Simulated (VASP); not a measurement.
# Mg16HO15 (a cell with a defect) in VASP: settings compared

Mg16HO15 (a cell with a defect) is run at these levels: PBE, r2SCAN, HSE06; tasks: single point.

Program: VASP 6.6.1. These are calculated values, not measurements. Logs are shortened: lines on timing, memory, paths and dates and some standing lists are left out, and cuts for length are marked.

### Step 1. The cell of the first run

The cell holds a defect, 32 atoms: a = 7.369 Å, b = 7.369 Å, c = 7.369 Å, α = 109.47°, β = 109.47°, γ = 109.47°.

### Step 2. Single point, PBE

The input, INCAR:

```
PREC = Accurate ; ENCUT = 520
EDIFF = 1E-7 ; ISMEAR = 0
SIGMA = 0.01 ; LREAL = Auto
LASPH = True ; NELM = 80
ALGO = Normal ; ISIF = 2
LWAVE = False ; LCHARG = False
GGA = PE ; NELECT = 124.0
NBANDS = 84
```

The input, KPOINTS:

```
Automatic mesh
0
Gamma
  1 1 1
  0.25 0.25 0.25
```

The input, POSCAR:

```
Mg16HO15
1.0
   -4.2543812300      4.2543812300      4.2543812300
    4.2543812300     -4.2543812300      4.2543812300
    4.2543812300      4.2543812300     -4.2543812300
Mg O H
16 15 1
Direct
    0.0022926352     -0.0035833829      0.0030153614
    0.0026984959      0.2469305959      0.7520205146
   -0.0034602417      0.4935437480      0.5001510073
   -0.0038782037      0.7436262756      0.2487334277
    0.2475490943     -0.0049314873      0.7515671679
    0.2562054362      0.2411977687      0.5001398888
    0.2483596590      0.4952828366      0.2490722417
    0.2480083795      0.7436377138     -0.0031464145
    0.4993689219     -0.0214976548      0.5000750875
    0.4994064544      0.2412517357      0.2569581168
    0.4994296909      0.4935710212     -0.0027123514
    0.4994429056      0.7463937789      0.7511861826
    0.7508272342     -0.0049373859      0.2482717586
    0.7512831082      0.2469379876      0.0034278596
    0.7426038092      0.4843984140      0.7433398822
    0.7504580221      0.7463894400      0.5001556525
   -0.0018005596     -0.0042663845      0.5001442759
    0.0006925265      0.2469196611      0.2534193316
    0.0006421865      0.4969429359      0.0013676680
   -0.0018533504      0.7456463723      0.7521376098
    0.2427225149     -0.0201460546      0.2434473878
    0.2526830579      0.2469099702      0.0014091493
    0.2474502660      0.4936631356      0.7468260869
    0.2230607531      0.7457954923      0.5001557653
    0.4994163297     -0.0042720585     -0.0010761590
    0.4994071231      0.2365384753      0.7568174399
    0.4994296918      0.7458124840      0.2238128662
    0.7757775054      0.0221282761      0.7765055931
    0.7560892648      0.2365570266      0.5001328286
    0.7461176528      0.4936521362      0.2481809697
    0.7514159320      0.7456679997     -0.0011242958
    0.4993944265      0.6983614976      0.5001224003
```

Potentials or basis: VASP PAW PBE potentials, release 64 (Mg, O, H).

Started as:

```console
cat potpaw_PBE.64/Mg/POTCAR potpaw_PBE.64/O/POTCAR potpaw_PBE.64/H/POTCAR > POTCAR
mpirun -np 1 vasp_std > vasp.out
```

OUTCAR:

```text
PREC = Accurate
   ENCUT = 520
   EDIFF = 1E-7
   ISMEAR = 0
   LREAL = Auto
   LASPH = True
   NELM = 80
   ISIF = 2
   GGA = PE
   NELECT = 124.0

 ion  position               nearest neighbor table
   1  0.002  0.996  0.003-  28 2.04  31 2.12  20 2.12  21 2.12  22 2.14  18 2.14   5 2.99  13 2.99
                            10 2.99   6 2.99   8 3.00   4 3.00   7 3.00   2 3.02  14 3.02  12 3.03
   2  0.003  0.247  0.752-  28 2.03  29 2.08  23 2.11  17 2.12  22 2.12  19 2.13   8 2.99   5 2.99
                            11 2.99   7 2.99  15 2.99   3 3.00  16 3.01   1 3.02  14 3.03   9 3.03
   3  0.997  0.494  0.500-  24 2.04  23 2.12  18 2.12  29 2.12  20 2.14  30 2.14   8 2.99  14 2.99
                            15 2.99  10 2.99  13 3.00   2 3.00  16 3.00   4 3.02   5 3.02   7 3.03
   4  0.996  0.744  0.249-  24 2.03  21 2.08  31 2.11  19 2.12  30 2.12  17 2.13  11 2.99  14 2.99
                            13 2.99  16 2.99   6 2.99   1 3.00   7 3.01   3 3.02   5 3.03   9 3.03
   5  0.248  0.995  0.752-  24 2.03  26 2.08  22 2.11  25 2.12  20 2.12  17 2.13   1 2.99   2 2.99
                             8 2.99  16 2.99   6 2.99  11 3.00  12 3.01   3 3.02   4 3.03   9 3.03
   6  0.256  0.241  0.500-  17 2.14  26 2.15  21 2.15  23 2.16  18 2.16  10 2.93  15 2.93   1 2.99
                            11 2.99   5 2.99   4 2.99   7 3.04  12 3.04  13 3.04   2 3.04   9 3.04
   7  0.248  0.495  0.249-  32 1.76  19 2.11  22 2.13  18 2.13  27 2.25  24 2.25   9 2.91   2 2.99
                            14 2.99   1 3.00   8 3.01   4 3.01  16 3.02  12 3.02  11 3.03   3 3.03
   8  0.248  0.744  0.997-  27 2.03  21 2.08  20 2.11  19 2.12  23 2.12  25 2.13   3 2.99   2 2.99
                             5 2.99  12 2.99  10 2.99   1 3.00   7 3.01  11 3.02  13 3.03   9 3.03
   9  0.499  0.979  0.500-  32 2.06  27 2.18  24 2.18  28 2.18  21 2.19  29 2.19  26 2.19  16 2.91
[... 15 lines left out ...]
  17  0.998  0.996  0.500-  16 2.11  13 2.12   2 2.12   5 2.13   4 2.13   6 2.14
  18  0.001  0.247  0.253-  13 2.11   3 2.12  14 2.12   7 2.13   1 2.14   6 2.16
  19  0.001  0.497  0.001-   7 2.11   4 2.12   8 2.12   2 2.13  14 2.13  15 2.14
  20  0.998  0.746  0.752-   8 2.11   1 2.12   5 2.12  16 2.13   3 2.14  15 2.16
  21  0.243  0.980  0.243-   8 2.08   4 2.08   1 2.12   6 2.15  10 2.15   9 2.19
  22  0.253  0.247  0.001-   5 2.11  11 2.12   2 2.12   7 2.13   1 2.14  10 2.16
  23  0.247  0.494  0.747-   2 2.11   3 2.12   8 2.12  12 2.13  11 2.14   6 2.16
  24  0.223  0.746  0.500-   4 2.03   5 2.03   3 2.04   9 2.18  12 2.25   7 2.25
  25  0.499  0.996  0.999-  12 2.11   5 2.12  14 2.12  13 2.13   8 2.13  10 2.14
  26  0.499  0.237  0.757-   5 2.08  14 2.08  11 2.12  15 2.15   6 2.15   9 2.19
  27  0.499  0.746  0.224-  13 2.03   8 2.03  11 2.04   9 2.18  16 2.25   7 2.25
  28  0.776  0.022  0.777-   2 2.03  14 2.03   1 2.04   9 2.18  12 2.25  16 2.25
  29  0.756  0.237  0.500-  13 2.08   2 2.08   3 2.12  15 2.15  10 2.15   9 2.19
  30  0.746  0.494  0.248-  14 2.11  11 2.12   4 2.12  16 2.13   3 2.14  10 2.16
  31  0.751  0.746  0.999-   4 2.11   1 2.12  13 2.12  12 2.13  11 2.14  15 2.16
  32  0.499  0.698  0.500-  12 1.76  16 1.76   7 1.76   9 2.06

  LATTYP: Found a body centered cubic cell.
 ALAT       =     8.5087624600

  Lattice vectors:

 A1 = (  -4.2543812300,   4.2543812300,   4.2543812300)
 A2 = (   4.2543812300,  -4.2543812300,   4.2543812300)
 A3 = (   4.2543812300,   4.2543812300,  -4.2543812300)

Analysis of symmetry for initial positions (statically):
=====================================================================
 Subroutine PRICEL returns:
 Original cell was already a primitive cell.

 Routine SETGRP: Setting up the symmetry group for a
 body centered cubic supercell.

 Subroutine GETGRP returns: Found  1 space group operations
 (whereof  1 operations were pure point group operations)
 out of a pool of 48 trial point group operations.

The static configuration has the point symmetry C_1 .

Analysis of symmetry for dynamics (positions and initial velocities):
=====================================================================
 Subroutine PRICEL returns:
 Original cell was already a primitive cell.

 Routine SETGRP: Setting up the symmetry group for a
 body centered cubic supercell.

 Subroutine GETGRP returns: Found  1 space group operations
 (whereof  1 operations were pure point group operations)
 out of a pool of 48 trial point group operations.

The dynamic configuration has the point symmetry C_1 .

 Subroutine INISYM returns: Found  1 space group operations
 (whereof  1 operations are pure point group operations),
 and found     1 'primitive' translations

----------------------------------------------------------------------------------------

                                     Primitive cell

  volume of cell :     308.0131

[... 82 lines left out ...]
 Grid dimensions read from file:
 generate k-points for:    1    1    1

 Generating k-lattice:

  Cartesian coordinates                     Fractional coordinates (reciprocal lattice)
     0.000000000  0.117525904  0.117525904     1.000000000  0.000000000  0.000000000
     0.117525904  0.000000000  0.117525904     0.000000000  1.000000000  0.000000000
     0.117525904  0.117525904  0.000000000     0.000000000  0.000000000  1.000000000

  Length of vectors
     0.166206727  0.166206727  0.166206727

  Shift w.r.t. Gamma in fractional coordinates (k-lattice)
     0.250000000  0.250000000  0.250000000

 Subroutine IBZKPT returns following result:
 ===========================================

 Found      1 irreducible k-points:

 Following reciprocal coordinates:
            Coordinates               Weight
  0.250000  0.250000  0.250000      2.000000
   k-points           NKPTS =      1   k-points in BZ     NKDIM =      1   number of bands    NBANDS=     84
   number of dos      NEDOS =    301   number of ions     NIONS =     32
   total plane-waves  NPLWV = 175616
   dimension x,y,z NGX =    56 NGY =   56 NGZ =   56
   dimension x,y,z NGXF=   112 NGYF=  112 NGZF=  112
   ions per type =              16  15   1
   NGX,Y,Z   is equivalent  to a cutoff of  12.63, 12.63, 12.63 a.u.
   NGXF,Y,Z  is equivalent  to a cutoff of  25.27, 25.27, 25.27 a.u.
 SYSTEM =  unknown system
   PREC   = accura    normal or accurate (medium, high low for compatibility)
   ISTART =      0    job   : 0-new  1-cont  2-samecut
   ICHARG =      2    charge: 1-file 2-atom 10-const
   ISPIN  =      1    spin polarized calculation?
   LNONCOLLINEAR =      F non collinear calculations
   LSORBIT =      F    spin-orbit coupling
   LASPH  =      T    aspherical Exc in radial PAW
   ENCUT  =  520.0 eV  38.22 Ry    6.18 a.u.  13.70 13.70 13.70*2*pi/ulx,y,z
   NELM   =     80;   NELMIN=  2; NELMDL= -5     # of ELM steps
   EDIFF  = 0.1E-06   stopping-criterion for ELM
   LREAL  =      T    real-space projection
   EDIFFG = 0.1E-05   stopping-criterion for IOM
   NSW    =      0    number of steps for IOM
   IBRION =     -1    ionic relax: 0-MD 1-quasi-New 2-CG
   NFREE  =      0    steps in history (QN), initial steepest desc. (CG)
   ISIF   =      2    stress and relaxation
   ISYM   =      2    0-nonsym 1-usesym 2-fastsym
   POTIM  = 0.5000    time-step for ionic-motion
   TEBEG  =    0.0;   TEEND  =   0.0 temperature during run
   PSTRESS=    0.0 pullay stress
   NELECT =     124.0000    total number of electrons
   NUPDOWN=      -1.0000    fix difference up-down
   EMIN   =  10.00;   EMAX   =-10.00  energy-range for DOS
   EFERMI =   0.00;   METHOD = LEGACY
   ISMEAR =     0;   SIGMA  =   0.01  broadening in eV -4-tet -1-fermi 0-gaus
   EFERMI_NEDOS =   21; number of points for ismear=-14 and -15
   IALGO  =     38    algorithm
   IMIX   =      4    mixing-type and parameters
     AMIX     =   0.40;   BMIX     =  1.00
     AMIX_MAG =   1.60;   BMIX_MAG =  1.00
  volume/ion in A,a.u.               =       9.63        64.96
  Fermi-wavevector in a.u.,A,eV,Ry     =   1.208813  2.284325 19.881214  1.461228
  Thomas-Fermi vector in A             =   2.344409
   LORBIT       =      0    0 simple, 1 ext, 2 COOP (PROOUT), +10 PAW based schemes
   GGA     = PE    functional components
   LHFCALC =     F    Hartree Fock is set to
   AEXX    =    0.0000 exact exchange contribution
   IVDW    =     0    specifies the selected vdW correction
   LEPSILON=     F    determine dielectric tensor
   LRPA    =     F    only Hartree local field effects (RPA)
 non-spin polarized calculation
 Gauss-broadening in eV      SIGMA  =   0.01
  energy-cutoff  :      520.00
  volume of cell :      308.01
 maximum number of plane-waves:      8280
 NGX is ok and might be reduce to    54
   NGX = 27   NGY = 27   NGZ = 27

 number of electron     123.9999994 magnetization

 Free energy of the ion-electron system (eV)
  ---------------------------------------------------
  ext. energy  EPLUGINS =         0.00000000
  ---------------------------------------------------
  free energy    TOTEN  =      -173.45582143 eV

  energy without entropy =     -173.45582143  energy(sigma->0) =     -173.45582143

 E-fermi :   6.7023     XC(G=0): -10.9125

 val. band max:        6.6339328018   @ k =   0.2500   0.2500   0.2500
 cond. band min:       8.8837294211   @ k =   0.2500   0.2500   0.2500
 fundamental gap:      2.2497966193
 Fermi energy:         6.7023286671

 k-point     1 :       0.2500    0.2500    0.2500
  band No.  band energies     occupation
      1     -13.8322      2.00000
      2     -13.8320      2.00000
      3     -13.7682      2.00000
      4     -13.5328      2.00000
      5     -13.0727      2.00000
      6     -13.0724      2.00000
[... 66 lines left out ...]
     73      12.2226      0.00000
     74      12.2231      0.00000
 [bands above 74 left out]

------------------------ aborting loop because EDIFF is reached ----------------------------------------

  FORCE on cell =-STRESS in cart. coord.  units (eV):
  Direction    XX          YY          ZZ          XY          YZ          ZX
  --------------------------------------------------------------------------------------
  -------------------------------------------------------------------------------------
  Total       15.5735052     15.5777397     15.5808842     -0.8858897     -0.8885240      0.8875240
  in kB       81.0079704     81.0299966     81.0463534     -4.6080908     -4.6217935      4.6165917
  external PRESSURE =      81.0281068 kB  Pullay stress =       0.0000000 kB

 VOLUME and BASIS-vectors are now :
 -----------------------------------------------------------------------------
  energy-cutoff  :      520.00
  volume of cell :      308.01
      direct lattice vectors                 reciprocal lattice vectors
    -4.254381230  4.254381230  4.254381230     0.000000000  0.117525904  0.117525904
     4.254381230 -4.254381230  4.254381230     0.117525904  0.000000000  0.117525904
     4.254381230  4.254381230 -4.254381230     0.117525904  0.117525904  0.000000000

 POSITION                                       TOTAL-FORCE (eV/Angst)
 -----------------------------------------------------------------------------------
      4.24221     -4.21655      4.23606         0.000486     -0.001132      0.000105
      4.23844      2.16033     -2.13736         0.001021     -0.004333     -0.001109
     -0.01210      4.26777      4.21155         0.000476     -0.000663      0.002230
     -0.01601      2.13242      6.34334         0.002781      0.000979      0.004455
      6.37769      0.01722      2.08912        -0.002615     -0.001815      0.003039
      2.06394      2.19163     -0.01164        -0.000663      0.001062     -0.001270
[... 24 lines left out ...]
      4.22514      4.27405      2.11957         0.003288      0.008918     -0.001246
      2.97419      1.28123      2.96800         0.002238     -0.002214      0.001767
 -----------------------------------------------------------------------------------
    total drift:                                0.007229     -0.009951      0.016962

  FREE ENERGIE OF THE ION-ELECTRON SYSTEM (eV)
  ---------------------------------------------------
  free  energy   TOTEN  =      -173.4558214256 eV

  energy  without entropy=     -173.4558214256  energy(sigma->0) =     -173.45582143
```

It took 50 s on 1 thread of Intel Xeon 6975P-C (Granite Rapids), shared host; peak memory 0.41 GiB.

What came out:

| Quantity | Value |
| --- | --- |
| Free energy | -173.4558 eV |
| Largest force | 0.014 eV/Å |

Forces on the atoms (eV/Å):
```
Mg   0.000 -0.001  0.000
Mg   0.001 -0.004 -0.001
Mg   0.000 -0.001  0.002
Mg   0.003  0.001  0.004
Mg  -0.003 -0.002  0.003
Mg  -0.001  0.001 -0.001
Mg   0.005 -0.001  0.002
Mg   0.003  0.001  0.004
Mg   0.003  0.001  0.000
Mg  -0.004  0.003 -0.001
Mg   0.001 -0.002  0.001
Mg   0.002 -0.003  0.001
Mg   0.004 -0.002 -0.001
Mg  -0.003 -0.002  0.001
Mg  -0.001  0.001  0.000
Mg   0.002 -0.002  0.002
O    0.001 -0.001 -0.002
O    0.000 -0.006 -0.007
O    0.001  0.001  0.000
O    0.000  0.008  0.004
O   -0.001 -0.005 -0.002
O   -0.007 -0.005  0.001
O    0.008  0.003 -0.011
O   -0.004  0.003 -0.003
O    0.000 -0.001  0.000
O    0.006  0.001 -0.001
O   -0.004  0.002 -0.005
O   -0.003  0.000 -0.004
O   -0.003  0.005  0.005
O   -0.010 -0.001  0.007
O    0.003  0.009 -0.001
H    0.002 -0.002  0.002
```

Caveat: the k points lie up to 1.04 Å⁻¹ apart; the cell carries a net charge on a neutralising background, which shifts energy and pressure; the cell is charged against a uniform background, so pressure and absolute levels hang on convention.

(Part 1 of 3 ends here.)
